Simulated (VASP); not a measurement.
Write the native input for VASP 6.6.1 that does the following.

```yaml
Task: single point
Functional: PBE
Potentials_or_basis: VASP PAW PBE potentials, release 64 (Hf_pv, Ir)
Cutoff: 520 eV
k_mesh: 4 × 4 × 4
Occupations: gaussian, width 0.1 eV
Spin: no spin polarisation
Dipole_correction: no
Further_INCAR_settings: ALGO = Normal; EDIFF = 1e-06; NBANDS = 26
```

The structure of HfIr3 lies in POSCAR:

```
HfIr3
1.0
    3.9673602870      0.0000000000      0.0000000000
    0.0000000000      3.9673602870      0.0000000000
    0.0000000000      0.0000000000      3.9673602870
Hf Ir
1 3
Direct
    0.0000000000      0.0000000000      0.0000000000
    0.0000000000      0.5000000000      0.5000000000
    0.5000000000      0.5000000000      0.0000000000
    0.5000000000      0.0000000000      0.5000000000
```

The cell comes from a database or a generator and needn't be the stable form of this composition.

These files were run (other wordings do the same):

INCAR

```
SYSTEM = HfIr3
PREC = Accurate ; ENCUT = 520
EDIFF = 1E-6 ; ISMEAR = 0
SIGMA = 0.1 ; LREAL = .False.
LASPH = .True. ; NELM = 100
ALGO = Normal ; ISIF = 2
LWAVE = .False. ; LCHARG = .False.
GGA = PE ; NBANDS = 26
```

KPOINTS

```
regular mesh
0
Gamma
  4 4 4
  0 0 0
```

Potentials or basis: VASP PAW PBE potentials, release 64 (Hf_pv, Ir).

The run is started by

```console
$ cat potpaw_PBE.64/Hf_pv/POTCAR potpaw_PBE.64/Ir/POTCAR > POTCAR
$ mpirun -np 1 vasp_std > vasp.out
```

It gave:

```
Pressure               : -0.9 GPa
Band gap on the k mesh : none (metal or under the smearing width)
```

Caveat: the k mesh is coarse (spacing up to 0.40 Å⁻¹), so the values aren't converged.

Wall time 26 s on 1 thread of Intel(R) Xeon(R) Platinum 8488C (Sapphire Rapids), on a shared host, peak memory 0.17 GiB.
